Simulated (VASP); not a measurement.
# AlInSb2 in VASP: further runs

The runs below take AlInSb2 through single point, with PBEsol.

Program: VASP 6.6.1. These are calculated values, not measurements. Logs are shortened: lines on timing, memory, paths and dates and some standing lists are left out, and cuts for length are marked.

## (1) The cell of the first run

It takes space group P-4m2 (No. 115, tetragonal). The conventional cell has a = 4.506 Å, b = 4.506 Å, c = 6.349 Å, α = 90.00°, β = 90.00°, γ = 90.00°. Sb (site symmetry 2mm) has 2 Al at 2.70 Å and 2 In at 2.82 Å within 3.6 Å. In (site symmetry -4m2) has 4 Sb at 2.82 Å within 3.7 Å. Al (site symmetry -4m2) has 4 Sb at 2.70 Å within 3.6 Å.

## (2) Single point, PBEsol

INCAR

```
PREC     = Accurate       # precision mode
ENCUT    = 500            # plane-wave cutoff, eV
EDIFF    = 1E-6           # SCF threshold, eV
ISMEAR   = -1             # smearing method
SIGMA    = 0.05           # smearing width, eV
LREAL    = F              # projectors in reciprocal space
LASPH    = T              # aspherical terms in the spheres
NELM     = 120            # most SCF steps
ALGO     = Normal         # electronic algorithm
ISIF     = 2              # what is computed and relaxed
LWAVE    = F              # write WAVECAR
LCHARG   = T              # write CHGCAR
GGA      = PS             # functional
LELF     = T              # ELF
LVHAR    = T            
NBANDS   = 21             # bands
GGA_COMPAT= F
```

KPOINTS

```
regular mesh
0
Gamma
  6 6 4
```

POSCAR

```
AlInSb2
1.0
    4.5061655400      0.0000000000      0.0000000000
    0.0000000000      4.5061655400      0.0000000000
    0.0000000000      0.0000000000      6.3488229900
Sb In Al
2 1 1
Direct
    0.5000000000      0.0000000000      0.7666346300
    0.0000000000      0.5000000000      0.2333653700
    0.5000000000      0.5000000000      0.5000000000
    0.0000000000      0.0000000000      0.0000000000
```

Potentials or basis: VASP PAW PBE potentials, release 64 (Sb, In_d, Al).

Run with:

```bash
> cat potpaw_PBE.64/Sb/POTCAR potpaw_PBE.64/In_d/POTCAR potpaw_PBE.64/Al/POTCAR > POTCAR
> mpirun -np 1 vasp_std > vasp.out
```

OUTCAR:

```text
PREC = Accurate
   ENCUT = 500
   EDIFF = 1E-6
   ISMEAR = -1
   LREAL = F
   LASPH = T
   NELM = 120
   ISIF = 2
   GGA = PS

 ion  position               nearest neighbor table
   1  0.500  0.000  0.767-   4 2.70   4 2.70   3 2.82   3 2.82
   2  0.000  0.500  0.233-   4 2.70   4 2.70   3 2.82   3 2.82
   3  0.500  0.500  0.500-   1 2.82   2 2.82   1 2.82   2 2.82
   4  0.000  0.000  0.000-   1 2.70   2 2.70   2 2.70   1 2.70

  LATTYP: Found a simple tetragonal cell.
 ALAT       =     4.5061655400
 C/A-ratio  =     1.4089191650

  Lattice vectors:

 A1 = (   4.5061655400,   0.0000000000,   0.0000000000)
 A2 = (   0.0000000000,   4.5061655400,   0.0000000000)
 A3 = (   0.0000000000,   0.0000000000,   6.3488229900)

Analysis of symmetry for initial positions (statically):
=====================================================================
 Subroutine PRICEL returns:
 Original cell was already a primitive cell.

 Routine SETGRP: Setting up the symmetry group for a
 simple tetragonal supercell.

 Subroutine GETGRP returns: Found  8 space group operations
 (whereof  8 operations were pure point group operations)
 out of a pool of 16 trial point group operations.

The static configuration has the point symmetry D_2d.

Analysis of symmetry for dynamics (positions and initial velocities):
=====================================================================
 Subroutine PRICEL returns:
 Original cell was already a primitive cell.

 Routine SETGRP: Setting up the symmetry group for a
 simple tetragonal supercell.

 Subroutine GETGRP returns: Found  8 space group operations
 (whereof  8 operations were pure point group operations)
 out of a pool of 16 trial point group operations.

The dynamic configuration has the point symmetry D_2d.

 Subroutine INISYM returns: Found  8 space group operations
 (whereof  8 operations are pure point group operations),
 and found     1 'primitive' translations

----------------------------------------------------------------------------------------

                                     Primitive cell

  volume of cell :     128.9162

  direct lattice vectors                    reciprocal lattice vectors
     4.506165540  0.000000000  0.000000000     0.221918168  0.000000000  0.000000000
     0.000000000  4.506165540  0.000000000     0.000000000  0.221918168  0.000000000
     0.000000000  0.000000000  6.348822990     0.000000000  0.000000000  0.157509510

  length of vectors
     4.506165540  4.506165540  6.348822990     0.221918168  0.221918168  0.157509510

  position of ions in fractional coordinates (direct lattice)
     0.500000000  0.000000000  0.766634630
     0.000000000  0.500000000  0.233365370
     0.500000000  0.500000000  0.500000000
     0.000000000  0.000000000  0.000000000

  ion indices of the primitive-cell ions
   primitive index   ion index
                 1           1
                 2           2
                 3           3
                 4           4

----------------------------------------------------------------------------------------

 KPOINTS: regular mesh

Automatic generation of k-mesh.
 Grid dimensions read from file:
 generate k-points for:    6    6    4

 Generating k-lattice:

  Cartesian coordinates                     Fractional coordinates (reciprocal lattice)
     0.036986361  0.000000000  0.000000000     0.166666667  0.000000000  0.000000000
     0.000000000  0.036986361  0.000000000     0.000000000  0.166666667  0.000000000
     0.000000000  0.000000000  0.039377378     0.000000000  0.000000000  0.250000000

  Length of vectors
     0.036986361  0.036986361  0.039377378

  Shift w.r.t. Gamma in fractional coordinates (k-lattice)
     0.000000000  0.000000000  0.000000000

 Subroutine IBZKPT returns following result:
 ===========================================

 Found     30 irreducible k-points:

 Following reciprocal coordinates:
            Coordinates               Weight
  0.000000  0.000000  0.000000      1.000000
  0.166667  0.000000  0.000000      4.000000
  0.333333  0.000000  0.000000      4.000000
  0.500000  0.000000  0.000000      2.000000
  0.166667  0.166667  0.000000      4.000000
  0.333333  0.166667  0.000000      8.000000
[... 16 lines left out ...]
  0.333333  0.000000  0.500000      4.000000
  0.500000  0.000000  0.500000      2.000000
 [... further k-points ...]
   k-points           NKPTS =     30   k-points in BZ     NKDIM =     30   number of bands    NBANDS=     21
   number of dos      NEDOS =    301   number of ions     NIONS =      4
   total plane-waves  NPLWV =  62208
   dimension x,y,z NGX =    36 NGY =   36 NGZ =   48
   dimension x,y,z NGXF=    72 NGYF=   72 NGZF=   96
   ions per type =               2   1   1
   NGX,Y,Z   is equivalent  to a cutoff of  13.28, 13.28, 12.57 a.u.
   NGXF,Y,Z  is equivalent  to a cutoff of  26.56, 26.56, 25.14 a.u.
 SYSTEM =  unknown system
   PREC   = accura    normal or accurate (medium, high low for compatibility)
   ISTART =      0    job   : 0-new  1-cont  2-samecut
   ICHARG =      2    charge: 1-file 2-atom 10-const
   ISPIN  =      1    spin polarized calculation?
   LNONCOLLINEAR =      F non collinear calculations
   LSORBIT =      F    spin-orbit coupling
   LASPH  =      T    aspherical Exc in radial PAW
   ENCUT  =  500.0 eV  36.75 Ry    6.06 a.u.   8.22  8.22 11.58*2*pi/ulx,y,z
   NELM   =    120;   NELMIN=  2; NELMDL= -5     # of ELM steps
   EDIFF  = 0.1E-05   stopping-criterion for ELM
   LREAL  =      F    real-space projection
   EDIFFG = 0.1E-04   stopping-criterion for IOM
   NSW    =      0    number of steps for IOM
   IBRION =     -1    ionic relax: 0-MD 1-quasi-New 2-CG
   NFREE  =      0    steps in history (QN), initial steepest desc. (CG)
   ISIF   =      2    stress and relaxation
   ISYM   =      2    0-nonsym 1-usesym 2-fastsym
   POTIM  = 0.5000    time-step for ionic-motion
   TEBEG  =    0.0;   TEEND  =   0.0 temperature during run
   PSTRESS=    0.0 pullay stress
   NELECT =      26.0000    total number of electrons
   NUPDOWN=      -1.0000    fix difference up-down
   EMIN   =  10.00;   EMAX   =-10.00  energy-range for DOS
   EFERMI =   0.00;   METHOD = LEGACY
   ISMEAR =    -1;   SIGMA  =   0.05  broadening in eV -4-tet -1-fermi 0-gaus
   EFERMI_NEDOS =   21; number of points for ismear=-14 and -15
   IALGO  =     38    algorithm
   IMIX   =      4    mixing-type and parameters
     AMIX     =   0.40;   BMIX     =  1.00
     AMIX_MAG =   1.60;   BMIX_MAG =  1.00
  volume/ion in A,a.u.               =      32.23       217.49
  Fermi-wavevector in a.u.,A,eV,Ry     =   0.960056  1.814244 12.540604  0.921708
  Thomas-Fermi vector in A             =   2.089307
   LORBIT       =      0    0 simple, 1 ext, 2 COOP (PROOUT), +10 PAW based schemes
   GGA     = PS    functional components
   LHFCALC =     F    Hartree Fock is set to
   AEXX    =    0.0000 exact exchange contribution
   IVDW    =     0    specifies the selected vdW correction
   LEPSILON=     F    determine dielectric tensor
   LRPA    =     F    only Hartree local field effects (RPA)
 non-spin polarized calculation
  energy-cutoff  :      500.00
  volume of cell :      128.92
 maximum number of plane-waves:      3320
 NGX is ok and might be reduce to    36
   NGX = 17   NGY = 17   NGZ = 23

 number of electron      26.0000011 magnetization

 Free energy of the ion-electron system (eV)
  ---------------------------------------------------
  ext. energy  EPLUGINS =         0.00000000
  ---------------------------------------------------
  free energy    TOTEN  =       -16.52505751 eV

  energy without entropy =      -16.52484698  energy(sigma->0) =      -16.52495224

 E-fermi :   4.8474     XC(G=0):  -8.7438

 val. band max:        4.6213304947   @ k =   0.0000   0.0000   0.0000
 cond. band min:       5.0259030046   @ k =   0.0000   0.0000   0.0000
 fundamental gap:      0.4045725099
 Fermi energy:         4.8473874565

 k-point     1 :       0.0000    0.0000    0.0000
  band No.  band energies     occupation
      1      -9.8029      2.00000
      2      -9.7407      2.00000
      3      -9.7407      2.00000
      4      -9.6881      2.00000
      5      -9.6786      2.00000
      6      -5.9987      2.00000
[... 13 lines left out ...]
     20      10.4892      0.00000
     21      12.2007      0.00000

 k-point     2 :       0.1667    0.0000    0.0000
  band No.  band energies     occupation
      1      -9.7975      2.00000
      2      -9.7483      2.00000
      3      -9.7402      2.00000
      4      -9.6862      2.00000
      5      -9.6807      2.00000
      6      -5.8353      2.00000
[... 13 lines left out ...]
     20      11.1383      0.00000
     21      11.3362      0.00000

 k-point     3 :       0.3333    0.0000    0.0000
  band No.  band energies     occupation
      1      -9.7899      2.00000
      2      -9.7608      2.00000
      3      -9.7393      2.00000
      4      -9.6850      2.00000
      5      -9.6819      2.00000
      6      -5.3787      2.00000
[... 13 lines left out ...]
     20      10.1821      0.00000
     21      10.4898      0.00000
[... 457 lines left out ...]
 k-point    23 :       0.3333    0.0000    0.5000
  band No.  band energies     occupation
      1      -9.7918      2.00000
      2      -9.7611      2.00000
      3      -9.7396      2.00000
      4      -9.6849      2.00000
      5      -9.6809      2.00000
      6      -4.8959      2.00000
[... 13 lines left out ...]
     20      10.2243      0.00000
     21      10.8046      0.00000

 k-point    24 :       0.5000    0.0000    0.5000
  band No.  band energies     occupation
      1      -9.7916      2.00000
      2      -9.7640      2.00000
      3      -9.7391      2.00000
      4      -9.6871      2.00000
      5      -9.6785      2.00000
      6      -4.7182      2.00000
[... 13 lines left out ...]
     20      10.5827      0.00000
     21      10.9268      0.00000

 [... further k-points ...]

------------------------ aborting loop because EDIFF is reached ----------------------------------------

  FORCE on cell =-STRESS in cart. coord.  units (eV):
  Direction    XX          YY          ZZ          XY          YZ          ZX
  --------------------------------------------------------------------------------------
  -------------------------------------------------------------------------------------
  Total       -0.4904907     -0.4904907     -0.4817895      0.0000000      0.0000000     -0.0000000
  in kB       -6.0958444     -6.0958444     -5.9877054      0.0000000      0.0000000     -0.0000000
  external PRESSURE =      -6.0597981 kB  Pullay stress =       0.0000000 kB

 VOLUME and BASIS-vectors are now :
 -----------------------------------------------------------------------------
  energy-cutoff  :      500.00
  volume of cell :      128.92
      direct lattice vectors                 reciprocal lattice vectors
     4.506165540  0.000000000  0.000000000     0.221918168  0.000000000  0.000000000
     0.000000000  4.506165540  0.000000000     0.000000000  0.221918168  0.000000000
     0.000000000  0.000000000  6.348822990     0.000000000  0.000000000  0.157509510

 POSITION                                       TOTAL-FORCE (eV/Angst)
 -----------------------------------------------------------------------------------
      2.25308      0.00000      4.86723         0.000000     -0.000000     -0.032594
      0.00000      2.25308      1.48160         0.000000      0.000000      0.032594
      2.25308      2.25308      3.17441        -0.000000     -0.000000      0.000000
      0.00000      0.00000      0.00000         0.000000     -0.000000      0.000000
 -----------------------------------------------------------------------------------
    total drift:                                0.000000      0.000000      0.000000

  FREE ENERGIE OF THE ION-ELECTRON SYSTEM (eV)
  ---------------------------------------------------
  free  energy   TOTEN  =       -16.5250575058 eV

  energy  without entropy=      -16.5248469753  energy(sigma->0) =      -16.52495224
```

Run time: 72 s. Hardware: 1 thread of Intel Xeon 8481C, shared host; peak memory 0.28 GiB.

What came out:

| Property | Result |
| --- | --- |
| Free energy | -16.5251 eV |
| Pressure | -0.6 GPa |
| Largest force | 0.033 eV/Å |
| Band gap on the k mesh | 0.40 eV |

Forces in eV/Å, atoms in the order of the input:
```
Sb   0.000  0.000 -0.033
Sb   0.000  0.000  0.033
In   0.000  0.000  0.000
Al   0.000  0.000  0.000
```

Caveat: semilocal functionals underestimate gaps, and a narrow one can read as zero; the PAW data sets were made with another functional, which shifts forces and pressure a little; spin-orbit coupling is left out, which moves the levels of the heavy elements.

[end of part 1 of 2]
